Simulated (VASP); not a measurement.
# Bi2Te2Se (R-3m) in VASP: further runs

Aim: see how the results for Bi2Te2Se move with the level of theory and the settings. Levels: PBEsol+D3(BJ), BLYP. Tasks: single point.

Everything below comes from runs of VASP 6.6.1. Logs are shortened: lines on timing, memory, paths and dates and some standing lists are left out, and cuts for length are marked.

## Step 1: The cell of the first run

The structure is trigonal, space group R-3m (No. 166). Conventional cell: a = 4.232 Å, b = 4.232 Å, c = 29.023 Å, α = 90.00°, β = 90.00°, γ = 120.00°. Within 4.0 Å of Bi (site symmetry 3m) lie 3 Te at 3.02 Å and 3 Se at 3.04 Å. Te (site symmetry 3m) has 3 Bi at 3.02 Å and 3 Te at 3.51 Å within 4.0 Å. Se (site symmetry -3m) has 6 Bi at 3.04 Å within 4.0 Å.

## Step 2: Single point, PBEsol+D3(BJ)

Contents of INCAR:

```
SYSTEM = Bi2Te2Se
PREC     = Accurate       ! precision mode
ENCUT    = 520            ! plane-wave cutoff, eV
EDIFF    = 1E-6           ! SCF threshold, eV
ISMEAR   = 0              ! smearing method
SIGMA    = 0.01           ! smearing width, eV
LREAL    = .False.        ! projectors in reciprocal space
LASPH    = .True.         ! aspherical terms in the spheres
NELM     = 100            ! most SCF steps
ALGO     = Normal         ! electronic algorithm
ISIF     = 2              ! what is computed and relaxed
LWAVE    = .False.        ! write WAVECAR
LCHARG   = .False.        ! write CHGCAR
GGA      = PS             ! functional
IVDW     = 12             ! dispersion correction
NBANDS   = 32             ! bands
```

Contents of KPOINTS:

```
regular mesh
0
Gamma
  9 9 9
  0 0 0
```

Contents of POSCAR:

```
Bi2Te2Se
1.0
    2.1157698825      1.2215403112      9.6743573587
   -2.1157698825      1.2215403112      9.6743573587
    0.0000000000     -2.4430806224      9.6743573587
Bi Te Se
2 2 1
Direct
    0.6045549111      0.6045549111      0.6045549111
    0.3954450889      0.3954450889      0.3954450889
    0.2101222397      0.2101222397      0.2101222397
    0.7898777603      0.7898777603      0.7898777603
    0.0000000000      0.0000000000      0.0000000000
```

Potentials or basis: VASP PAW PBE potentials, release 64 (Bi_d, Te, Se).

Command:

```sh
cat potpaw_PBE.64/Bi_d/POTCAR potpaw_PBE.64/Te/POTCAR potpaw_PBE.64/Se/POTCAR > POTCAR
mpirun -np 1 vasp_std > vasp.out
```

OUTCAR:

```text
SYSTEM = Bi2Te2Se
   PREC = Accurate
   ENCUT = 520
   EDIFF = 1E-6
   ISMEAR = 0
   LREAL = .False.
   LASPH = .True.
   NELM = 100
   ISIF = 2
   GGA = PS
   IVDW = 12
 IVDW          = 12

 ion  position               nearest neighbor table
   1  0.605  0.605  0.605-   3 3.02   3 3.02   3 3.02   5 3.04   5 3.04   5 3.04
   2  0.395  0.395  0.395-   4 3.02   4 3.02   4 3.02   5 3.04   5 3.04   5 3.04
   3  0.210  0.210  0.210-   1 3.02   1 3.02   1 3.02   4 3.51   4 3.51   4 3.51
   4  0.790  0.790  0.790-   2 3.02   2 3.02   2 3.02   3 3.51   3 3.51   3 3.51
   5  0.000  0.000  0.000-   1 3.04   2 3.04   1 3.04   1 3.04   2 3.04   2 3.04

  LATTYP: Found a trigonal (rhomboedric) cell.
 ALAT       =     9.9780676101
 COS(alpha) =     0.9100763405

  Lattice vectors:

 A1 = (   2.1157698825,   1.2215403112,   9.6743573587)
 A2 = (  -2.1157698825,   1.2215403112,   9.6743573587)
 A3 = (   0.0000000000,  -2.4430806224,   9.6743573587)

Analysis of symmetry for initial positions (statically):
=====================================================================
 Subroutine PRICEL returns:
 Original cell was already a primitive cell.

 Routine SETGRP: Setting up the symmetry group for a
 trigonal (rhombohedral) supercell.

 Subroutine GETGRP returns: Found 12 space group operations
 (whereof 12 operations were pure point group operations)
 out of a pool of 12 trial point group operations.

The static configuration has the point symmetry D_3d.

Analysis of symmetry for dynamics (positions and initial velocities):
=====================================================================
 Subroutine PRICEL returns:
 Original cell was already a primitive cell.

 Routine SETGRP: Setting up the symmetry group for a
 trigonal (rhombohedral) supercell.

 Subroutine GETGRP returns: Found 12 space group operations
 (whereof 12 operations were pure point group operations)
 out of a pool of 12 trial point group operations.

The dynamic configuration has the point symmetry D_3d.

 Subroutine INISYM returns: Found 12 space group operations
 (whereof 12 operations are pure point group operations),
 and found     1 'primitive' translations

----------------------------------------------------------------------------------------

                                     Primitive cell

  volume of cell :     150.0202

  direct lattice vectors                    reciprocal lattice vectors
     2.115769882  1.221540311  9.674357359     0.236320596  0.136439760  0.034455346
    -2.115769882  1.221540311  9.674357359    -0.236320596  0.136439760  0.034455346
     0.000000000 -2.443080622  9.674357359     0.000000000 -0.272879520  0.034455346

  length of vectors
     9.978067610  9.978067610  9.978067610     0.275046184  0.275046184  0.275046184

  position of ions in fractional coordinates (direct lattice)
     0.604554911  0.604554911  0.604554911
     0.395445089  0.395445089  0.395445089
     0.210122240  0.210122240  0.210122240
     0.789877760  0.789877760  0.789877760
     0.000000000  0.000000000  0.000000000

  ion indices of the primitive-cell ions
   primitive index   ion index
                 1           1
                 2           2
                 3           3
                 4           4
                 5           5

----------------------------------------------------------------------------------------

 KPOINTS: regular mesh

Automatic generation of k-mesh.
 Grid dimensions read from file:
 generate k-points for:    9    9    9

 Generating k-lattice:

  Cartesian coordinates                     Fractional coordinates (reciprocal lattice)
     0.026257844  0.015159973  0.003828372     0.111111111  0.000000000  0.000000000
    -0.026257844  0.015159973  0.003828372     0.000000000  0.111111111  0.000000000
     0.000000000 -0.030319947  0.003828372     0.000000000  0.000000000  0.111111111

  Length of vectors
     0.030560687  0.030560687  0.030560687

  Shift w.r.t. Gamma in fractional coordinates (k-lattice)
     0.000000000  0.000000000  0.000000000

 Subroutine IBZKPT returns following result:
 ===========================================

 Found     85 irreducible k-points:

 Following reciprocal coordinates:
            Coordinates               Weight
  0.000000  0.000000  0.000000      1.000000
  0.111111 -0.000000  0.000000      6.000000
  0.222222  0.000000  0.000000      6.000000
  0.333333  0.000000 -0.000000      6.000000
  0.444444  0.000000  0.000000      6.000000
  0.111111  0.111111  0.000000      6.000000
[... 16 lines left out ...]
 -0.333333  0.333333  0.000000      6.000000
  0.444444  0.444444  0.000000      6.000000
 [... further k-points ...]
   k-points           NKPTS =     85   k-points in BZ     NKDIM =     85   number of bands    NBANDS=     32
   number of dos      NEDOS =    301   number of ions     NIONS =      5
   total plane-waves  NPLWV = 512000
   dimension x,y,z NGX =    80 NGY =   80 NGZ =   80
   dimension x,y,z NGXF=   160 NGYF=  160 NGZF=  160
   ions per type =               2   2   1
   NGX,Y,Z   is equivalent  to a cutoff of  13.33, 13.33, 13.33 a.u.
   NGXF,Y,Z  is equivalent  to a cutoff of  26.66, 26.66, 26.66 a.u.
 SYSTEM =  Bi2Te2Se
   PREC   = accura    normal or accurate (medium, high low for compatibility)
   ISTART =      0    job   : 0-new  1-cont  2-samecut
   ICHARG =      2    charge: 1-file 2-atom 10-const
   ISPIN  =      1    spin polarized calculation?
   LNONCOLLINEAR =      F non collinear calculations
   LSORBIT =      F    spin-orbit coupling
   LASPH  =      T    aspherical Exc in radial PAW
   ENCUT  =  520.0 eV  38.22 Ry    6.18 a.u.  18.55 18.55 18.55*2*pi/ulx,y,z
   NELM   =    100;   NELMIN=  2; NELMDL= -5     # of ELM steps
   EDIFF  = 0.1E-05   stopping-criterion for ELM
   LREAL  =      F    real-space projection
   EDIFFG = 0.1E-04   stopping-criterion for IOM
   NSW    =      0    number of steps for IOM
   IBRION =     -1    ionic relax: 0-MD 1-quasi-New 2-CG
   NFREE  =      0    steps in history (QN), initial steepest desc. (CG)
   ISIF   =      2    stress and relaxation
   ISYM   =      2    0-nonsym 1-usesym 2-fastsym
   POTIM  = 0.5000    time-step for ionic-motion
   TEBEG  =    0.0;   TEEND  =   0.0 temperature during run
   PSTRESS=    0.0 pullay stress
   NELECT =      48.0000    total number of electrons
   NUPDOWN=      -1.0000    fix difference up-down
   EMIN   =  10.00;   EMAX   =-10.00  energy-range for DOS
   EFERMI =   0.00;   METHOD = LEGACY
   ISMEAR =     0;   SIGMA  =   0.01  broadening in eV -4-tet -1-fermi 0-gaus
   EFERMI_NEDOS =   21; number of points for ismear=-14 and -15
   IALGO  =     38    algorithm
   IMIX   =      4    mixing-type and parameters
     AMIX     =   0.40;   BMIX     =  1.00
     AMIX_MAG =   1.60;   BMIX_MAG =  1.00
  volume/ion in A,a.u.               =      30.00       202.48
  Fermi-wavevector in a.u.,A,eV,Ry     =   1.119710  2.115944 17.058297  1.253749
  Thomas-Fermi vector in A             =   2.256351
   LORBIT       =      0    0 simple, 1 ext, 2 COOP (PROOUT), +10 PAW based schemes
   GGA     = PS    functional components
   LHFCALC =     F    Hartree Fock is set to
   AEXX    =    0.0000 exact exchange contribution
   IVDW    =    12    specifies the selected vdW correction
   LEPSILON=     F    determine dielectric tensor
   LRPA    =     F    only Hartree local field effects (RPA)
 non-spin polarized calculation
 Gauss-broadening in eV      SIGMA  =   0.01
  energy-cutoff  :      520.00
  volume of cell :      150.02
 maximum number of plane-waves:      4066
 NGX is ok and might be reduce to    80
   NGX = 37   NGY = 37   NGZ = 37

 number of electron      48.0000001 magnetization

 Free energy of the ion-electron system (eV)
  ---------------------------------------------------
  ext. energy  EPLUGINS =         0.00000000
  ---------------------------------------------------
  free energy    TOTEN  =       -20.90545705 eV

  energy without entropy =      -20.90545705  energy(sigma->0) =      -20.90545705

 E-fermi :   6.6242     XC(G=0):  -9.8612

 val. band max:        6.5826861350   @ k =   0.0000   0.0000   0.0000
 cond. band min:       6.6879058450   @ k =   0.0000   0.0000   0.0000
 fundamental gap:      0.1052197100
 Fermi energy:         6.6242295103

 k-point     1 :       0.0000    0.0000    0.0000
  band No.  band energies     occupation
      1     -16.5942      2.00000
      2     -16.5942      2.00000
      3     -16.5904      2.00000
      4     -16.5904      2.00000
      5     -16.5803      2.00000
      6     -16.5780      2.00000
[... 24 lines left out ...]
     31      11.8186      0.00000
     32      11.8748      0.00000

 k-point     2 :       0.1111   -0.0000    0.0000
  band No.  band energies     occupation
      1     -16.5959      2.00000
      2     -16.5921      2.00000
      3     -16.5916      2.00000
      4     -16.5885      2.00000
      5     -16.5793      2.00000
      6     -16.5782      2.00000
[... 24 lines left out ...]
     31      11.1352      0.00000
     32      11.6281      0.00000

 k-point     3 :       0.2222    0.0000    0.0000
  band No.  band energies     occupation
      1     -16.6011      2.00000
      2     -16.5954      2.00000
      3     -16.5881      2.00000
      4     -16.5846      2.00000
      5     -16.5814      2.00000
      6     -16.5761      2.00000
[... 24 lines left out ...]
     31      10.4134      0.00000
     32      11.9309      0.00000

 k-point     4 :       0.3333    0.0000   -0.0000
  band No.  band energies     occupation
      1     -16.6078      2.00000
      2     -16.6001      2.00000
      3     -16.5866      2.00000
      4     -16.5841      2.00000
      5     -16.5812      2.00000
      6     -16.5777      2.00000
[... 24 lines left out ...]
     31      10.7942      0.00000
     32      11.8646      0.00000

 k-point     5 :       0.4444    0.0000    0.0000
  band No.  band energies     occupation
      1     -16.6124      2.00000
      2     -16.6034      2.00000
      3     -16.5869      2.00000
      4     -16.5858      2.00000
      5     -16.5797      2.00000
      6     -16.5792      2.00000
[... 584 lines left out ...]
     31      10.7986      0.00000
     32      12.4840      0.00000

 k-point    22 :      -0.4444    0.3333    0.0000
  band No.  band energies     occupation
      1     -16.6053      2.00000
      2     -16.5989      2.00000
      3     -16.5927      2.00000
      4     -16.5844      2.00000
      5     -16.5796      2.00000
      6     -16.5755      2.00000
[... 24 lines left out ...]
     31      11.1049      0.00000
     32      12.7912      0.00000

 k-point    23 :      -0.3333    0.3333    0.0000
  band No.  band energies     occupation
      1     -16.6010      2.00000
      2     -16.5973      2.00000
      3     -16.5972      2.00000
      4     -16.5861      2.00000
      5     -16.5736      2.00000
      6     -16.5735      2.00000
[... 24 lines left out ...]
     31      12.2723      0.00000
     32      12.6541      0.00000

 k-point    24 :       0.4444    0.4444    0.0000
  band No.  band energies     occupation
      1     -16.6123      2.00000
      2     -16.6034      2.00000
      3     -16.5869      2.00000
      4     -16.5858      2.00000
      5     -16.5796      2.00000
      6     -16.5793      2.00000
[... 24 lines left out ...]
     31      11.4970      0.00000
     32      12.3664      0.00000

 [... further k-points ...]

------------------------ aborting loop because EDIFF is reached ----------------------------------------

 Edisp (eV)   -2.22882

 E8    (eV) :    -1.5347

  FORCE on cell =-STRESS in cart. coord.  units (eV):
  Direction    XX          YY          ZZ          XY          YZ          ZX
  --------------------------------------------------------------------------------------
  -------------------------------------------------------------------------------------
  Total       0.00063     0.00063     0.01699     0.00000     0.00000    -0.00000
  in kB       0.00676     0.00676     0.18141     0.00000     0.00000    -0.00000
  external pressure =        0.06 kB  Pullay stress =        0.00 kB

 VOLUME and BASIS-vectors are now :
 -----------------------------------------------------------------------------
  energy-cutoff  :      520.00
  volume of cell :      150.02
      direct lattice vectors                 reciprocal lattice vectors
     2.115769882  1.221540311  9.674357359     0.236320596  0.136439760  0.034455346
    -2.115769882  1.221540311  9.674357359    -0.236320596  0.136439760  0.034455346
     0.000000000 -2.443080622  9.674357359     0.000000000 -0.272879520  0.034455346

 POSITION                                       TOTAL-FORCE (eV/Angst)
 -----------------------------------------------------------------------------------
      0.00000      0.00000     17.54604         0.000000      0.000000      0.015360
      0.00000      0.00000     11.47703         0.000000     -0.000000     -0.015360
      0.00000      0.00000      6.09839         0.000000     -0.000000     -0.021697
      0.00000      0.00000     22.92468         0.000000     -0.000000      0.021697
      0.00000      0.00000      0.00000         0.000000     -0.000000      0.000000
 -----------------------------------------------------------------------------------
    total drift:                               -0.000000      0.000000     -0.000000

  FREE ENERGIE OF THE ION-ELECTRON SYSTEM (eV)
  ---------------------------------------------------
  free  energy   TOTEN  =       -23.1342733210 eV

  energy  without entropy=      -23.1342733210  energy(sigma->0) =      -23.13427332
```

Run time: 21 min. Hardware: 1 thread of AMD EPYC 9R45 (Zen 5), shared host; peak memory 1.1 GiB.

What came out:

```
Free energy                : -23.1343 eV
Pressure                   : 0.0 GPa
Largest force              : 0.022 eV/Å
Band gap on the k mesh     : 0.11 eV
Dispersion energy per atom : -0.446 eV
```

Forces in eV/Å, atoms in the order of the input:
```
Bi   0.000  0.000  0.015
Bi   0.000  0.000 -0.015
Te   0.000  0.000 -0.022
Te   0.000  0.000  0.022
Se   0.000  0.000  0.000
```

Caveat: the PAW data sets were made with another functional, which shifts forces and pressure a little; spin-orbit coupling is left out, which moves the levels of the heavy elements; an odd mesh through Γ misses points on the zone boundary, where band edges can lie.

## Step 3: Single point, BLYP

This run uses another cell than the first one, of 32.12 Å³/atom.

Contents of INCAR:

```
  AGGAC = 1.0
  AGGAX = 1.0
  ALDAC = 0.0
  ALDAX = 1.0
  ALGO = Normal
  EDIFF = 1E-6
  ENCUT = 520
  GGA = B5
  ISIF = 2
  ISMEAR = 0
  LASPH = True
  LCHARG = False
  LREAL = False
  LWAVE = False
  NBANDS = 32
  NELM = 80
  PREC = Accurate
  SIGMA = 0.01
```

Contents of KPOINTS:

```
k-points
0
Gamma
  9 9 9
```

Contents of POSCAR:

```
Bi2Te2Se
1.0
    2.1533498249      1.2432371011      9.9984670000
   -2.1533498249      1.2432371011      9.9984670000
    0.0000000000     -2.4864742022      9.9984670000
Bi Te Se
2 2 1
Direct
    0.6058984495      0.6058984495      0.6058984495
    0.3941015505      0.3941015505      0.3941015505
    0.2138825060      0.2138825060      0.2138825060
    0.7861174940      0.7861174940      0.7861174940
    0.0000000000      0.0000000000      0.0000000000
```

Potentials or basis: VASP PAW PBE potentials, release 64 (Bi_d, Te, Se).

Command:

```sh
cat potpaw_PBE.64/Bi_d/POTCAR potpaw_PBE.64/Te/POTCAR potpaw_PBE.64/Se/POTCAR > POTCAR
mpirun -np 1 vasp_std > vasp.out
```

Run time: 23 min. Hardware: 1 thread of AMD EPYC 9R45 (Zen 5), shared host; peak memory 1.1 GiB.

Results (log left out):

```
Free energy            : -15.7882 eV
Pressure               : 6.0 GPa
Largest force          : 0.265 eV/Å
Band gap on the k mesh : 0.15 eV
```

Forces in eV/Å, atoms in the order of the input:
```
Bi   0.000  0.000 -0.024
Bi   0.000  0.000  0.024
Te   0.000  0.000 -0.265
Te   0.000  0.000  0.265
Se   0.000  0.000  0.000
```

Levels at points of the mesh, in eV from the valence-band top:
| k point | band 22 | band 23 | band 24 | band 25 | band 26 | band 27 |
| --- | --- | --- | --- | --- | --- | --- |
| (0.00, 0.00, 0.00) | -0.94 | -0.94 | 0.00 | 0.15 | 0.88 | 0.88 |

Caveat: the cell stands under pressure; the PAW data sets were made with another functional, which shifts forces and pressure a little; spin-orbit coupling is left out, which moves the levels of the heavy elements; an odd mesh through Γ misses points on the zone boundary, where band edges can lie.
